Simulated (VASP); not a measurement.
# CeO2 (Fm-3m) in VASP: further runs

The runs below take CeO2 through single point, relaxation of the atoms, with PBE.

Everything below comes from runs of VASP 6.6.1. Logs are shortened: lines on timing, memory, paths and dates and some standing lists are left out, and cuts for length are marked.

**1. The structure**

The structure is cubic, space group Fm-3m (No. 225). Conventional cell: a = 5.407 Å, b = 5.407 Å, c = 5.407 Å, α = 90.00°, β = 90.00°, γ = 90.00°. Ce (site symmetry m-3m) has 8 O at 2.34 Å as nearest neighbours. O (site symmetry -43m) has 4 Ce at 2.34 Å as nearest neighbours.

**2. Single point, PBE**

File INCAR:

```
ALGO = Normal ; EDIFF = 1E-6
ENCUT = 520 ; GGA = PE
ISIF = 2 ; ISMEAR = -1
LASPH = True ; LCHARG = False
LREAL = False ; LWAVE = False
NBANDS = 19 ; NELM = 100
PREC = Accurate ; SIGMA = 0.02
```

File KPOINTS:

```
k-points
0
Gamma
  6 6 6
```

File POSCAR:

```
CeO2
1.0
    0.0000000000      2.7036500000      2.7036500000
    2.7036500000      0.0000000000      2.7036500000
    2.7036500000      2.7036500000      0.0000000000
Ce O
1 2
Direct
    0.0000000000      0.0000000000      0.0000000000
    0.2500000000      0.2500000000      0.2500000000
    0.7500000000      0.7500000000      0.7500000000
```

Potentials or basis: VASP PAW PBE potentials, release 64 (Ce, O).

Started as:

```sh
$ cat potpaw_PBE.64/Ce/POTCAR potpaw_PBE.64/O/POTCAR > POTCAR
$ mpirun -np 1 vasp_std > vasp.out
```

OUTCAR:

```text
EDIFF = 1E-6
   ENCUT = 520
   GGA = PE
   ISIF = 2
   ISMEAR = -1
   LASPH = True
   LREAL = False
   NELM = 100
   PREC = Accurate

 ion  position               nearest neighbor table
   1  0.000  0.000  0.000-   3 2.34   3 2.34   3 2.34   2 2.34   3 2.34   2 2.34   2 2.34   2 2.34

   2  0.250  0.250  0.250-   1 2.34   1 2.34   1 2.34   1 2.34
   3  0.750  0.750  0.750-   1 2.34   1 2.34   1 2.34   1 2.34

  LATTYP: Found a face centered cubic cell.
 ALAT       =     5.4073000000

  Lattice vectors:

 A1 = (   0.0000000000,   2.7036500000,   2.7036500000)
 A2 = (   2.7036500000,   0.0000000000,   2.7036500000)
 A3 = (   2.7036500000,   2.7036500000,   0.0000000000)

Analysis of symmetry for initial positions (statically):
=====================================================================
 Subroutine PRICEL returns:
 Original cell was already a primitive cell.

 Routine SETGRP: Setting up the symmetry group for a
 face centered cubic supercell.

 Subroutine GETGRP returns: Found 48 space group operations
 (whereof 48 operations were pure point group operations)
 out of a pool of 48 trial point group operations.

The static configuration has the point symmetry O_h .

Analysis of symmetry for dynamics (positions and initial velocities):
=====================================================================
 Subroutine PRICEL returns:
 Original cell was already a primitive cell.

 Routine SETGRP: Setting up the symmetry group for a
 face centered cubic supercell.

 Subroutine GETGRP returns: Found 48 space group operations
 (whereof 48 operations were pure point group operations)
 out of a pool of 48 trial point group operations.

The dynamic configuration has the point symmetry O_h .

 Subroutine INISYM returns: Found 48 space group operations
 (whereof 48 operations are pure point group operations),
 and found     1 'primitive' translations

----------------------------------------------------------------------------------------

                                     Primitive cell

  volume of cell :      39.5259

  direct lattice vectors                    reciprocal lattice vectors
     0.000000000  2.703650000  2.703650000    -0.184935180  0.184935180  0.184935180
     2.703650000  0.000000000  2.703650000     0.184935180 -0.184935180  0.184935180
     2.703650000  2.703650000  0.000000000     0.184935180  0.184935180 -0.184935180

  length of vectors
     3.823538498  3.823538498  3.823538498     0.320317128  0.320317128  0.320317128

  position of ions in fractional coordinates (direct lattice)
     0.000000000  0.000000000  0.000000000
     0.250000000  0.250000000  0.250000000
     0.750000000  0.750000000  0.750000000

  ion indices of the primitive-cell ions
   primitive index   ion index
                 1           1
                 2           2
                 3           3

----------------------------------------------------------------------------------------

 KPOINTS: k-points

Automatic generation of k-mesh.
 Grid dimensions read from file:
 generate k-points for:    6    6    6

 Generating k-lattice:

  Cartesian coordinates                     Fractional coordinates (reciprocal lattice)
    -0.030822530  0.030822530  0.030822530     0.166666667  0.000000000  0.000000000
     0.030822530 -0.030822530  0.030822530     0.000000000  0.166666667  0.000000000
     0.030822530  0.030822530 -0.030822530     0.000000000  0.000000000  0.166666667

  Length of vectors
     0.053386188  0.053386188  0.053386188

  Shift w.r.t. Gamma in fractional coordinates (k-lattice)
     0.000000000  0.000000000  0.000000000

 Subroutine IBZKPT returns following result:
 ===========================================

 Found     16 irreducible k-points:

 Following reciprocal coordinates:
            Coordinates               Weight
  0.000000  0.000000  0.000000      1.000000
  0.166667  0.000000  0.000000      8.000000
  0.333333  0.000000  0.000000      8.000000
  0.500000  0.000000  0.000000      4.000000
  0.166667  0.166667  0.000000      6.000000
  0.333333  0.166667  0.000000     24.000000
[... 8 lines left out ...]
 -0.333333  0.333333  0.166667     24.000000
 -0.333333  0.500000  0.166667     12.000000
   k-points           NKPTS =     16   k-points in BZ     NKDIM =     16   number of bands    NBANDS=     19
   number of dos      NEDOS =    301   number of ions     NIONS =      3
   total plane-waves  NPLWV =  21952
   dimension x,y,z NGX =    28 NGY =   28 NGZ =   28
   dimension x,y,z NGXF=    56 NGYF=   56 NGZF=   56
   ions per type =               1   2
   NGX,Y,Z   is equivalent  to a cutoff of  12.17, 12.17, 12.17 a.u.
   NGXF,Y,Z  is equivalent  to a cutoff of  24.35, 24.35, 24.35 a.u.
 SYSTEM =  unknown system
   PREC   = accura    normal or accurate (medium, high low for compatibility)
   ISTART =      0    job   : 0-new  1-cont  2-samecut
   ICHARG =      2    charge: 1-file 2-atom 10-const
   ISPIN  =      1    spin polarized calculation?
   LNONCOLLINEAR =      F non collinear calculations
   LSORBIT =      F    spin-orbit coupling
   LASPH  =      T    aspherical Exc in radial PAW
   ENCUT  =  520.0 eV  38.22 Ry    6.18 a.u.   7.11  7.11  7.11*2*pi/ulx,y,z
   NELM   =    100;   NELMIN=  2; NELMDL= -5     # of ELM steps
   EDIFF  = 0.1E-05   stopping-criterion for ELM
   LREAL  =      F    real-space projection
   EDIFFG = 0.1E-04   stopping-criterion for IOM
   NSW    =      0    number of steps for IOM
   IBRION =     -1    ionic relax: 0-MD 1-quasi-New 2-CG
   NFREE  =      0    steps in history (QN), initial steepest desc. (CG)
   ISIF   =      2    stress and relaxation
   ISYM   =      2    0-nonsym 1-usesym 2-fastsym
   POTIM  = 0.5000    time-step for ionic-motion
   TEBEG  =    0.0;   TEEND  =   0.0 temperature during run
   PSTRESS=    0.0 pullay stress
   NELECT =      24.0000    total number of electrons
   NUPDOWN=      -1.0000    fix difference up-down
   EMIN   =  10.00;   EMAX   =-10.00  energy-range for DOS
   EFERMI =   0.00;   METHOD = LEGACY
   ISMEAR =    -1;   SIGMA  =   0.02  broadening in eV -4-tet -1-fermi 0-gaus
   EFERMI_NEDOS =   21; number of points for ismear=-14 and -15
   IALGO  =     38    algorithm
   IMIX   =      4    mixing-type and parameters
     AMIX     =   0.40;   BMIX     =  1.00
     AMIX_MAG =   1.60;   BMIX_MAG =  1.00
  volume/ion in A,a.u.               =      13.18        88.91
  Fermi-wavevector in a.u.,A,eV,Ry     =   1.386282  2.619692 26.147357  1.921777
  Thomas-Fermi vector in A             =   2.510612
   LORBIT       =      0    0 simple, 1 ext, 2 COOP (PROOUT), +10 PAW based schemes
   GGA     = PE    functional components
   LHFCALC =     F    Hartree Fock is set to
   AEXX    =    0.0000 exact exchange contribution
   IVDW    =     0    specifies the selected vdW correction
   LEPSILON=     F    determine dielectric tensor
   LRPA    =     F    only Hartree local field effects (RPA)
 non-spin polarized calculation
  energy-cutoff  :      520.00
  volume of cell :       39.53
 maximum number of plane-waves:      1090
   NGX = 15   NGY = 15   NGZ = 15

 number of electron      23.9999995 magnetization

 Free energy of the ion-electron system (eV)
  ---------------------------------------------------
  ext. energy  EPLUGINS =         0.00000000
  ---------------------------------------------------
  free energy    TOTEN  =       -26.20578006 eV

  energy without entropy =      -26.20578006  energy(sigma->0) =      -26.20578006

 E-fermi :   5.8135     XC(G=0): -11.3371

 val. band max:        5.2558709850   @ k =   0.5000   0.3333   0.1667
 cond. band min:       7.3263974621   @ k =   0.5000   0.0000   0.0000
 fundamental gap:      2.0705264771
 Fermi energy:         5.8134958999

 k-point     1 :       0.0000    0.0000    0.0000
  band No.  band energies     occupation
      1     -27.0492      2.00000
      2     -10.9714      2.00000
      3     -10.0257      2.00000
      4      -9.1921      2.00000
      5      -9.1921      2.00000
      6      -9.1921      2.00000
[... 11 lines left out ...]
     18       8.3195      0.00000
     19       8.3195      0.00000

 k-point     2 :       0.1667    0.0000    0.0000
  band No.  band energies     occupation
      1     -26.9969      2.00000
      2     -11.7697      2.00000
      3     -10.2425      2.00000
      4      -9.2563      2.00000
      5      -9.2563      2.00000
      6      -8.3462      2.00000
[... 11 lines left out ...]
     18       8.1830      0.00000
     19       8.1830      0.00000

 k-point     3 :       0.3333    0.0000    0.0000
  band No.  band energies     occupation
      1     -26.8896      2.00000
      2     -12.7311      2.00000
      3     -10.6546      2.00000
      4      -9.3793      2.00000
      5      -9.3793      2.00000
      6      -7.2275      2.00000
[... 11 lines left out ...]
     18       8.1242      0.00000
     19       8.1242      0.00000

 k-point     4 :       0.5000    0.0000    0.0000
  band No.  band energies     occupation
      1     -26.8343      2.00000
      2     -13.1094      2.00000
      3     -10.8367      2.00000
      4      -9.4384      2.00000
      5      -9.4384      2.00000
      6      -6.7584      2.00000
[... 11 lines left out ...]
     18       8.1681      0.00000
     19       8.2462      0.00000

 k-point     5 :       0.1667    0.1667    0.0000
  band No.  band energies     occupation
      1     -26.9794      2.00000
      2     -11.9506      2.00000
      3     -10.2358      2.00000
      4      -9.3560      2.00000
      5      -9.3560      2.00000
      6      -8.0726      2.00000
[... 11 lines left out ...]
     18       8.1868      0.00000
     19       8.1868      0.00000

 k-point     6 :       0.3333    0.1667    0.0000
  band No.  band energies     occupation
      1     -26.8902      2.00000
      2     -12.6227      2.00000
      3     -10.9243      2.00000
      4      -9.4939      2.00000
      5      -9.0036      2.00000
      6      -7.3566      2.00000
[... 11 lines left out ...]
     18       8.0854      0.00000
     19       8.1056      0.00000

 k-point     7 :       0.5000    0.1667    0.0000
  band No.  band energies     occupation
      1     -26.8167      2.00000
      2     -12.9714      2.00000
      3     -11.5798      2.00000
      4      -9.5345      2.00000
      5      -8.6201      2.00000
      6      -6.9925      2.00000
[... 11 lines left out ...]
     18       8.0551      0.00000
     19       8.2936      0.00000

 k-point     8 :      -0.3333    0.1667    0.0000
  band No.  band energies     occupation
      1     -26.8350      2.00000
      2     -12.8194      2.00000
      3     -11.6214      2.00000
      4      -9.4414      2.00000
      5      -8.5094      2.00000
      6      -7.2388      2.00000
[... 11 lines left out ...]
     18       7.9866      0.00000
     19       8.2388      0.00000

 k-point     9 :      -0.1667    0.1667    0.0000
  band No.  band energies     occupation
      1     -26.9261      2.00000
      2     -12.3232      2.00000
      3     -10.9528      2.00000
      4      -9.3014      2.00000
      5      -8.8099      2.00000
      6      -7.8479      2.00000
[... 11 lines left out ...]
     18       7.9914      0.00000
     19       8.1076      0.00000

 k-point    10 :       0.3333    0.3333    0.0000
  band No.  band energies     occupation
      1     -26.8360      2.00000
      2     -13.0324      2.00000
      3     -10.6163      2.00000
      4      -9.6613      2.00000
      5      -9.6613      2.00000
      6      -6.6594      2.00000
[... 11 lines left out ...]
     18       7.9747      0.00000
     19       8.2284      0.00000

 k-point    11 :       0.5000    0.3333    0.0000
  band No.  band energies     occupation
      1     -26.7804      2.00000
      2     -13.1815      2.00000
      3     -11.5136      2.00000
      4      -9.7171      2.00000
      5      -8.9301      2.00000
      6      -6.5057      2.00000
[... 11 lines left out ...]
     18       7.9557      0.00000
     19       8.4586      0.00000

 k-point    12 :      -0.3333    0.3333    0.0000
  band No.  band energies     occupation
      1     -26.7801      2.00000
      2     -12.7194      2.00000
      3     -12.3875      2.00000
      4      -9.6115      2.00000
      5      -7.9908      2.00000
      6      -7.1620      2.00000
[... 11 lines left out ...]
     18       7.9005      0.00000
     19       8.4450      0.00000

 k-point    13 :       0.5000    0.5000    0.0000
  band No.  band energies     occupation
      1     -26.7622      2.00000
      2     -13.4412      2.00000
      3     -10.7896      2.00000
      4      -9.8042      2.00000
      5      -9.8042      2.00000
      6      -6.0477      2.00000
[... 11 lines left out ...]
     18       7.9768      0.00000
     19       8.6021      0.00000

 k-point    14 :       0.5000    0.3333    0.1667
  band No.  band energies     occupation
      1     -26.8171      2.00000
      2     -12.8600      2.00000
      3     -11.7259      2.00000
      4      -9.6133      2.00000
      5      -8.4079      2.00000
      6      -7.1138      2.00000
[... 11 lines left out ...]
     18       7.8684      0.00000
     19       8.2900      0.00000

 k-point    15 :      -0.3333    0.3333    0.1667
  band No.  band energies     occupation
      1     -26.7801      2.00000
      2     -12.7627      2.00000
      3     -12.3237      2.00000
      4      -9.6984      2.00000
      5      -7.7900      2.00000
      6      -7.2973      2.00000
[... 11 lines left out ...]
     18       7.8526      0.00000
     19       8.4404      0.00000

 k-point    16 :      -0.3333    0.5000    0.1667
  band No.  band energies     occupation
      1     -26.7617      2.00000
      2     -13.0711      2.00000
      3     -12.0152      2.00000
      4      -9.8256      2.00000
      5      -8.3143      2.00000
      6      -6.7057      2.00000
[... 11 lines left out ...]
     18       7.8807      0.00000
     19       8.5588      0.00000

------------------------ aborting loop because EDIFF is reached ----------------------------------------

  FORCE on cell =-STRESS in cart. coord.  units (eV):
  Direction    XX          YY          ZZ          XY          YZ          ZX
  --------------------------------------------------------------------------------------
  -------------------------------------------------------------------------------------
  Total        1.4377557      1.4377557      1.4377557     -0.0000000     -0.0000000      0.0000000
  in kB       58.2792936     58.2792936     58.2792936     -0.0000000     -0.0000000      0.0000000
  external PRESSURE =      58.2792936 kB  Pullay stress =       0.0000000 kB

 VOLUME and BASIS-vectors are now :
 -----------------------------------------------------------------------------
  energy-cutoff  :      520.00
  volume of cell :       39.53
      direct lattice vectors                 reciprocal lattice vectors
     0.000000000  2.703650000  2.703650000    -0.184935180  0.184935180  0.184935180
     2.703650000  0.000000000  2.703650000     0.184935180 -0.184935180  0.184935180
     2.703650000  2.703650000  0.000000000     0.184935180  0.184935180 -0.184935180

 POSITION                                       TOTAL-FORCE (eV/Angst)
 -----------------------------------------------------------------------------------
      0.00000      0.00000      0.00000         0.000000      0.000000      0.000000
      1.35183      1.35183      1.35183        -0.000000     -0.000000     -0.000000
      4.05548      4.05548      4.05548         0.000000      0.000000      0.000000
 -----------------------------------------------------------------------------------
    total drift:                                0.000000      0.000000      0.000000

  FREE ENERGIE OF THE ION-ELECTRON SYSTEM (eV)
  ---------------------------------------------------
  free  energy   TOTEN  =       -26.2057800621 eV

  energy  without entropy=      -26.2057800621  energy(sigma->0) =      -26.20578006
```

Run time: 16 s. Hardware: 1 thread of Intel Xeon Platinum 8488C (Sapphire Rapids), shared host; peak memory 0.17 GiB.

Results:

- Free energy: -26.2058 eV
- Pressure: 5.8 GPa
- Band gap on the k mesh: 2.07 eV, indirect (least direct gap 2.14 eV)

Levels at points of the mesh, in eV from the valence-band top:
```
           k point  band 10  band 11  band 12  band 13  band 14  band 15
(0.00, 0.00, 0.00)    -0.51    -0.51    -0.51     2.40     2.40     2.40
(0.50, 0.00, 0.00)    -1.10    -0.69    -0.69     2.07     2.26     2.26
(0.50, 0.50, 0.00)    -0.69    -0.69    -0.52     2.11     2.21     2.21
```

Caveat: spin-orbit coupling is left out, which moves the levels of the heavy elements; without U or exact exchange the f levels are misplaced, which can shift volumes. A k mesh can miss the band edges.

**3. Relaxation of the atoms, PBE**

File INCAR:

```
SYSTEM = CeO2
ALGO = Normal
EDIFF = 1E-6
EDIFFG = -0.02
ENCUT = 520
GGA = PE
IBRION = 2
ISIF = 2
ISMEAR = -1
LASPH = .True.
LCHARG = .False.
LREAL = .False.
LWAVE = .False.
NELM = 80
NSW = 80
PREC = Accurate
SIGMA = 0.02
```

File KPOINTS:

```
k-points
0
Gamma
  6 6 6
  0 0 0
```

POSCAR is that of step 2.

Potentials or basis: VASP PAW PBE potentials, release 64 (Ce, O).

Started as:

```sh
$ cat potpaw_PBE.64/Ce/POTCAR potpaw_PBE.64/O/POTCAR > POTCAR
$ mpirun -np 1 vasp_std > vasp.out
```

It took 15 s on 1 thread of Intel Xeon Platinum 8488C (Sapphire Rapids), shared host; peak memory 0.17 GiB.

It converged, with:

```yaml
Free_energy: -26.2058 eV
Pressure_after_relaxing: 5.8 GPa
Band_gap_on_the_k_mesh: 2.07 eV, indirect (least direct gap 2.15 eV)
```

Final structure:
```
CELL_PARAMETERS angstrom
0.00000 2.70365 2.70365
2.70365 0.00000 2.70365
2.70365 2.70365 0.00000
ATOMIC_POSITIONS crystal
Ce 0.00000 0.00000 0.00000
O 0.25000 0.25000 0.25000
O 0.75000 0.75000 0.75000
```

Levels at points of the mesh, in eV from the valence-band top:
| k point | band 9 | band 10 | band 11 | band 12 | band 13 | band 14 | band 15 | band 16 |
| --- | --- | --- | --- | --- | --- | --- | --- | --- |
| (0.00, 0.00, 0.00) | -3.78 | -0.51 | -0.51 | -0.51 | 2.40 | 2.40 | 2.40 | 2.65 |
| (0.50, 0.00, 0.00) | -1.16 | -1.10 | -0.69 | -0.69 | 2.07 | 2.26 | 2.26 | 2.41 |
| (0.50, 0.50, 0.00) | -1.08 | -0.69 | -0.69 | -0.52 | 2.11 | 2.21 | 2.21 | 2.38 |

Caveat: the relaxation stopped at its first step, so nothing moved; spin-orbit coupling is left out, which moves the levels of the heavy elements; without U or exact exchange the f levels are misplaced, which can shift volumes.
